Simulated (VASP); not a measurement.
# A VASP study of Ba2TeSe (RPBE): structure first, properties next, part 5 of 5

What structure does Ba2TeSe take at this level, and what are its properties? The cell is invented: it takes the structure of a Materials Project entry for TePb2Se (space group 166 there), with some of its atoms replaced by other elements, volume scaled by an estimate. It may not be a known or stable phase.

VASP 6.6.1, plane waves and PAW; the level of theory is named at each step.

Still holding for the runs below: Spin-orbit coupling is off here; it can split and shift levels that hold much weight on Ba and Te by tenths of an eV or more.

So far, gap on the k-mesh (eV): step 2 (rough relaxation of the start cell) 1.86; step 3 (full relaxation (RPBE)) 1.95; step 6 (density of states (RPBE)) 1.91; step 8 (field gradients at the nuclei (RPBE)) 1.95.

The structure was built from a prototype and need not be the compound's stable phase.

## 9. Band structure (r2SCAN)

This step: r2SCAN; plane waves and PAW (Ba_sv, Te, Se); invented cell (VASP 6.6.1).

Levels along the symmetry lines show where the bands peak and cross; KPOINTS_OPT computes them in the converged potential. r2SCAN adds the kinetic-energy density, costs more than a GGA and is run with LASPH.

Contents of INCAR:

```
SYSTEM = Ba2TeSe
PREC = Accurate
ENCUT = 400
EDIFF = 1E-06
NELM = 100
ISMEAR = 0
SIGMA = 0.05
LREAL = .FALSE.
ALGO = Normal
METAGGA = R2SCAN
LASPH = .TRUE.
NBANDS = 30
LORBIT = 11
LWAVE = .FALSE.
LCHARG = .FALSE.
KPAR = 2
```

Contents of POSCAR:

```
Ba2TeSe
1.0
    2.4661263638      1.4238183138      8.0763280829
   -2.4661263638      1.4238183138      8.0763280829
    0.0000000000     -2.8476366275      8.0763280829
Ba Te Se
2 1 1
Direct
    0.7453535018      0.7453535018      0.7453535018
    0.2546464982      0.2546464982      0.2546464982
    0.5000000000      0.5000000000      0.5000000000
    0.0000000000      0.0000000000      0.0000000000
```

Contents of KPOINTS:

```
Automatic mesh
0
Gamma
5 5 5
0 0 0
```

Contents of KPOINTS_OPT:

```
Line mode
16
Line-mode
Reciprocal
  0.00000000   0.00000000   0.00000000 GAMMA
  0.50000000   0.00000000   0.00000000 L

  0.50000000   0.00000000   0.00000000 L
  0.50000000   0.18738668  -0.18738668 B1

  0.81261332   0.50000000   0.18738668 B
  0.50000000   0.50000000   0.50000000 Z

  0.50000000   0.50000000   0.50000000 Z
  0.00000000   0.00000000   0.00000000 GAMMA

  0.00000000   0.00000000   0.00000000 GAMMA
  0.34369334   0.00000000  -0.34369334 X

  0.65630666   0.34369334   0.00000000 Q
  0.50000000   0.50000000   0.00000000 F

  0.50000000   0.50000000   0.00000000 F
  0.65630666   0.65630666   0.18738668 P1

  0.65630666   0.65630666   0.18738668 P1
  0.50000000   0.50000000   0.50000000 Z

  0.50000000   0.00000000   0.00000000 L
  0.81261332   0.34369334   0.34369334 P
```

Potentials, in the order of the species: Ba_sv, Te and Se (PBE family, release 64).

Run with:

```bash
$ mpirun -np 2 vasp_std
```

The program printed:

```text
[banner, memory and clock lines left out]
running    2 mpi-ranks, on    1 nodes
 distrk:  each k-point on    1 cores,    2 groups
 distr:  one band on    1 cores,    1 groups

 POSCAR found type information on POSCAR BaTeSe
 POSCAR found :  3 types and       4 ions
 [... a notice as in an earlier step ...]

 LDA part: xc-table for (None), standard interpolation
 POSCAR, INCAR and KPOINTS ok, starting setup
 FFT: planning ... GRIDC
 FFT: planning ... GRID_SOFT
 FFT: planning ... GRID
 WAVECAR not read
 entering main loop
       N       E                     dE             d eps       ncg     rms          rms(c)
DAV:   1     0.858026218773E+02    0.85803E+02   -0.11074E+04  1140   0.744E+02
DAV:   2    -0.959679432914E+02   -0.18177E+03   -0.16996E+03  1534   0.168E+02
DAV:   3    -0.108175747518E+03   -0.12208E+02   -0.12086E+02  1502   0.443E+01
DAV:   4    -0.108605891081E+03   -0.43014E+00   -0.42914E+00  1740   0.700E+00
DAV:   5    -0.108608297633E+03   -0.24066E-02   -0.24064E-02  1468   0.579E-01    0.537E+00
DAV:   6    -0.101381847674E+03    0.72264E+01   -0.23990E+00  1554   0.668E+00    0.380E+00
DAV:   7    -0.101368061201E+03    0.13786E-01   -0.80442E-01  1484   0.340E+00    0.187E+00
DAV:   8    -0.101379915866E+03   -0.11855E-01   -0.59748E-02  1328   0.106E+00    0.118E+00
DAV:   9    -0.101386798408E+03   -0.68825E-02   -0.13412E-02  1302   0.562E-01    0.191E-01
DAV:  10    -0.101387210906E+03   -0.41250E-03   -0.11884E-03  1390   0.147E-01    0.110E-01
DAV:  11    -0.101387536218E+03   -0.32531E-03   -0.53121E-04  1314   0.112E-01    0.509E-02
DAV:  12    -0.101387530633E+03    0.55844E-05   -0.18326E-05  1406   0.198E-02    0.362E-02
DAV:  13    -0.101387538430E+03   -0.77973E-05   -0.19526E-05  1362   0.186E-02    0.923E-03
DAV:  14    -0.101387539540E+03   -0.11099E-05   -0.21546E-06  1210   0.839E-03    0.459E-03
DAV:  15    -0.101387539442E+03    0.98482E-07   -0.22070E-07   882   0.212E-03
   1 F= -.10138754E+03 E0= -.10138754E+03  d E =-.768719E-20
 Start KPOINTS_OPT (optional k-point list driver)
k-point batch [1-19\144]
       N       E                     dE             ncg
DAV:   1    -0.152184826398E+04   -0.91303E+04     1140
DAV:   2    -0.498598973771E+04   -0.34641E+04     1542
DAV:   3    -0.521893540477E+04   -0.23295E+03     1480
DAV:   4    -0.522752987827E+04   -0.85945E+01     1710
DAV:   5    -0.522759967409E+04   -0.69796E-01     1444
DAV:   6    -0.522760210111E+04   -0.24270E-02     1590
DAV:   7    -0.522760214130E+04   -0.40191E-04     1382
DAV:   8    -0.522760214312E+04   -0.18180E-05     1040
DAV:   9    -0.522760214325E+04   -0.12615E-06      878
[...]
k-point batch [134-144\144]
       N       E                     dE             ncg
DAV:   1     0.326023624005E+04   -0.88862E+04      660
DAV:   2     0.127022411659E+04   -0.19900E+04      878
DAV:   3     0.113277413542E+04   -0.13745E+03      884
DAV:   4     0.112745785949E+04   -0.53163E+01     1036
DAV:   5     0.112742326916E+04   -0.34590E-01      856
DAV:   6     0.112742261391E+04   -0.65525E-03      980
DAV:   7     0.112742260319E+04   -0.10726E-04      800
DAV:   8     0.112742260281E+04   -0.37926E-06      716
```

Run time: 12 min. Hardware: 2 MPI ranks of Intel Xeon 6975P-C (Granite Rapids), shared host; peak memory 1.1 GiB; 24 min of CPU time.

OUTCAR, selected parts (step 9):

```text
   NELECT =      32.0000    total number of electrons

 E-fermi :   1.5755

 k-point     1 :       0.0000    0.0000    0.0000
  band No.  band energies     occupation
    ...
     12       0.1073      2.00000
     13       0.1073      2.00000
     14       1.1404      2.00000
     15       1.2648      2.00000
     16       1.2648      2.00000
     17       4.3755      0.00000
     18       4.8034      0.00000
     19       4.8034      0.00000
     20       4.8113      0.00000
     21       5.5395      0.00000
    ...

  Total       -1.4803452     -1.4803443     -1.4638708      0.0000000     -0.0000000      0.0000000
  in kB      -13.9392198    -13.9392119    -13.7840944      0.0000000     -0.0000000      0.0000000
  external PRESSURE =     -13.8875087 kB  Pullay stress =       0.0000000 kB

 POSITION                                       TOTAL-FORCE (eV/Angst)
 -----------------------------------------------------------------------------------
      0.00000      0.00000     18.05916         0.000000     -0.000000     -0.007585
      0.00000      0.00000      6.16983         0.000000      0.000000      0.007585
      0.00000      0.00000     12.11449         0.000000     -0.000000      0.000000
      0.00000      0.00000      0.00000         0.000000     -0.000000      0.000000
 -----------------------------------------------------------------------------------
    total drift:                               -0.000000      0.000000      0.000000

  FREE ENERGIE OF THE ION-ELECTRON SYSTEM (eV)
  ---------------------------------------------------
  free  energy   TOTEN  =      -101.3875394419 eV

  energy  without entropy=     -101.3875394419  energy(sigma->0) =     -101.38753944

[... 8 parts as in an earlier step ...]

[... 9 further parts left out ...]
```

Numbers from this step:

* SCF cycles: 15
* bands: 30
* free energy (TOTEN): -101.3875 eV
* Fermi energy: 1.575 eV
* pressure: -1.389 GPa
* least gap on mesh and path: 2.085 eV
* least direct gap on mesh and path: 2.428 eV
* conduction bottom at k: 0.5, 0.5, 0
* least direct gap at k: 0.5, 0.5, 0

Electronic bands along the path, in eV, zero at the valence-band top; v1 is the highest filled band, c1 the lowest empty one:

| point | v4 | v3 | v2 | v1 | c1 | c2 | c3 | c4 |
| --- | --- | --- | --- | --- | --- | --- | --- | --- |
| Γ | -1.16 | -0.12 | 0.00 | 0.00 | 3.11 | 3.54 | 3.54 | 3.55 |
| 0.47 of the way | -1.08 | -0.86 | -0.47 | -0.27 | 3.19 | 3.88 | 4.25 | 4.42 |
| L | -1.05 | -1.01 | -0.89 | -0.52 | 3.10 | 3.32 | 5.16 | 5.57 |
| 0.53 of the way | -1.03 | -1.02 | -0.81 | -0.72 | 3.66 | 3.96 | 4.42 | 4.69 |
| B1 | -1.05 | -0.90 | -0.90 | -0.83 | 3.53 | 3.78 | 4.70 | 5.03 |
| jump to B | -1.05 | -0.90 | -0.90 | -0.83 | 3.53 | 3.78 | 4.70 | 5.03 |
| 0.47 of the way | -1.03 | -0.60 | -0.60 | -0.52 | 2.98 | 3.17 | 4.50 | 4.90 |
| Z | -0.97 | -0.97 | -0.34 | -0.34 | 3.61 | 3.71 | 4.15 | 4.15 |
| 0.47 of the way | -1.07 | -0.60 | -0.17 | -0.17 | 3.51 | 3.69 | 3.75 | 3.75 |
| Γ | -1.16 | -0.12 | 0.00 | 0.00 | 3.11 | 3.54 | 3.54 | 3.55 |
| 0.47 of the way | -1.06 | -0.90 | -0.70 | -0.37 | 3.66 | 3.91 | 4.05 | 4.29 |
| X | -1.03 | -0.93 | -0.89 | -0.84 | 3.54 | 4.14 | 4.26 | 5.13 |
| jump to Q | -1.03 | -0.93 | -0.89 | -0.84 | 3.54 | 4.14 | 4.26 | 5.13 |
| 0.47 of the way | -1.10 | -0.99 | -0.73 | -0.61 | 2.59 | 4.40 | 4.80 | 5.54 |
| F | -1.13 | -1.04 | -0.44 | -0.34 | 2.09 | 4.75 | 5.15 | 5.15 |
| 0.47 of the way | -1.14 | -1.05 | -0.45 | -0.35 | 2.11 | 4.70 | 5.10 | 5.15 |
| P1 | -1.13 | -1.05 | -0.50 | -0.36 | 2.20 | 4.55 | 4.98 | 5.16 |
| 0.47 of the way | -1.07 | -0.64 | -0.49 | -0.31 | 2.61 | 3.92 | 4.31 | 4.39 |
| Z | -0.97 | -0.97 | -0.34 | -0.34 | 3.61 | 3.71 | 4.15 | 4.15 |
| jump to L | -1.05 | -1.01 | -0.89 | -0.52 | 3.10 | 3.32 | 5.16 | 5.57 |
| 0.47 of the way | -1.06 | -1.05 | -0.76 | -0.47 | 2.63 | 3.89 | 5.07 | 5.45 |
| P | -1.13 | -1.05 | -0.50 | -0.36 | 2.20 | 4.55 | 4.98 | 5.16 |

Of the projections kept (Ba, Te, Se), the largest for each band there, as a share of the weight inside these atoms' spheres; weight between the spheres isn't counted:

| point | v4 | v3 | v2 | v1 | c1 | c2 | c3 | c4 |
| --- | --- | --- | --- | --- | --- | --- | --- | --- |
| Γ | Se 0.68 | Se 0.49 | Te 0.71 | Te 0.71 | Ba 0.45 | Ba 0.94 | Ba 0.94 | Ba 0.93 |
| L | Se 0.86 | Se 0.87 | Te 0.83 | Te 0.86 | Ba 0.87 | Ba 0.78 | Ba 0.72 | Ba 0.75 |
| B1 | Se 0.74 | Se 0.50 | Te 0.67 | Te 0.79 | Ba 0.81 | Ba 0.81 | Ba 0.80 | Ba 0.80 |
| B | Se 0.74 | Se 0.50 | Te 0.67 | Te 0.79 | Ba 0.81 | Ba 0.81 | Ba 0.80 | Ba 0.80 |
| Z | Se 0.88 | Se 0.88 | Te 0.87 | Te 0.87 | Ba 0.80 | Ba 0.86 | Ba 0.95 | Ba 0.95 |
| Γ | Se 0.68 | Se 0.49 | Te 0.71 | Te 0.71 | Ba 0.45 | Ba 0.94 | Ba 0.94 | Ba 0.93 |

The gap moves by +0.23 eV against RPBE.

On this path the gap is indirect, 2.09 eV, with the valence top at Γ and the conduction bottom at F. The least direct gap is 2.43 eV.

## 10. Total and projected DOS (RPBE) with a changed input

This step: RPBE; plane waves and PAW (Ba_sv, Te, Se); invented cell (VASP 6.6.1).

A density of states needs more k-points than a total energy, and tetrahedra (ISMEAR = -5) or a smearing that fits the mesh; LORBIT projects the states on the PAW spheres. The mesh is finer than in the run before. Some settings are moved from the usual, to see what they do.

Contents of INCAR:

```
SYSTEM = Ba2TeSe
PREC = Accurate
ENCUT = 400
EDIFF = 1E-04
NELM = 100
ISMEAR = -5
SIGMA = 0.05
LREAL = .FALSE.
ALGO = Normal
GGA = RP
NBANDS = 30
LORBIT = 11
LWAVE = .FALSE.
LCHARG = .FALSE.
KPAR = 2
NEDOS = 2001
```

POSCAR is that of step 9.

Contents of KPOINTS:

```
Automatic mesh
0
Gamma
7 7 7
0 0 0
```

Run with:

```bash
$ mpirun -np 2 vasp_std
```

The program printed:

```text
[... set-up lines as in an earlier step ...]
 entering main loop
       N       E                     dE             d eps       ncg     rms          rms(c)
[... 10 cycles as in an earlier step ...]
DAV:  11    -0.170010162339E+02   -0.87985E-03   -0.12033E-03  3118   0.141E-01    0.453E-02
DAV:  12    -0.170010745249E+02   -0.58291E-04   -0.13291E-04  3130   0.453E-02
   1 F= -.17001075E+02 E0= -.17001075E+02  d E =0.000000E+00
```

It took 80 s on 2 MPI ranks; peak memory 1 GiB; 2.6 min of CPU time.

OUTCAR, selected parts (step 10):

```text
   NELECT =      32.0000    total number of electrons

 E-fermi :   1.6054

 k-point     1 :       0.0000    0.0000    0.0000
  band No.  band energies     occupation
    ...
     12       0.4610      2.00000
     13       0.4610      2.00000
     14       1.4815      2.00000
     15       1.5940      2.00000
     16       1.5940      2.00000
     17       4.3069      0.00000
     18       4.8095      0.00000
     19       4.8095      0.00000
     20       4.8110      0.00000
     21       5.4037      0.00000
    ...

  Total        0.0049579      0.0049579      0.0426382      0.0000000      0.0000000     -0.0000000
  in kB        0.0466844      0.0466844      0.4014900      0.0000000      0.0000000     -0.0000000
  external PRESSURE =       0.1649529 kB  Pullay stress =       0.0000000 kB

 POSITION                                       TOTAL-FORCE (eV/Angst)
 -----------------------------------------------------------------------------------
      0.00000      0.00000     18.05916         0.000000      0.000000      0.008590
      0.00000      0.00000      6.16983         0.000000     -0.000000     -0.008590
      0.00000      0.00000     12.11449        -0.000000     -0.000000      0.000000
      0.00000      0.00000      0.00000         0.000000     -0.000000      0.000000
 -----------------------------------------------------------------------------------
    total drift:                               -0.000000     -0.000000      0.000000

  FREE ENERGIE OF THE ION-ELECTRON SYSTEM (eV)
  ---------------------------------------------------
  free  energy   TOTEN  =       -17.0010745249 eV

  energy  without entropy=      -17.0010745249  energy(sigma->0) =      -17.00107452

[... 8 parts as in an earlier step ...]

[... 9 further parts left out ...]
```

The run converged, and its energy and pressure stay near those of the sound run.

Against the sound run on this cell (density of states (RPBE)) the energy at zero smearing moves by +0.0 meV an atom and the pressure by +0.02 GPa.

Settings moved from the usual: EDIFF = 0.0001.

## 11. What came out

```yaml
relaxed_volume: 42.54 Å³/atom
relaxed_conventional_cell_a_b_c: 4.932, 4.932, 24.229 Å; angles 90.0, 90.0, 120.0°
space_group_after_relaxing_within_0p02_a: R-3m (No. 166)
band_gap: 1.86 eV, indirect (least direct gap of that run 2.19 eV)
gap_among_the_points_of_the_dos_mesh_alone_an_upper_bound: 1.91 eV
band_gap_rpbe_soc: 1.63 eV, indirect (least direct gap of that run 2.01 eV)
largest_field_gradient_vzz: 24.29 V/Å² on Te3
band_gap_r2scan: 2.09 eV, indirect (least direct gap of that run 2.43 eV)
```

What this shows: With RPBE, Ba2TeSe relaxes to 42.54 Å³/atom in space group R-3m (held by the symmetry of the run) and has an indirect gap of 1.86 eV. Band structure (RPBE): The path shows an indirect gap of 1.86 eV (valence top at Γ, conduction bottom at F). The least direct gap is 2.19 eV. Band structure (RPBE + SOC): On this path the gap is indirect, 1.63 eV, with the valence top at Γ and the conduction bottom at F. The least direct gap is 2.01 eV. Band structure (r2SCAN): On this path the gap is indirect, 2.09 eV, with the valence top at Γ and the conduction bottom at F. The least direct gap is 2.43 eV. The other levels ran on the cell relaxed with RPBE, and without spin-orbit coupling unless named. LASPH was switched on together with spin-orbit coupling, so shifts put down to the coupling hold both changes, and that of the mesh where it differs. Semilocal functionals usually underestimate gaps. No search among competing phases was made. All values are for a static lattice at zero temperature.

[Lines on the potential files, build, host, timing and source positions are cut from VASP's logs without a mark.]

[Logs are printed without paths, hosts, clocks, repeated set-up lines and the standing remarks that a program may print on its own settings, such as how far it seeks lower states.]

[Hosts, paths, dates, database ids (printed as entryN), source tags and the programs' standing remarks are cut or masked in the printed files.]

[A measured line is paired with the nearest computed mode of its activity, which favours agreement.]

[In band tables of VASP the shares of atoms and orbitals are scaled to a sum of 1 inside the atoms' spheres.]
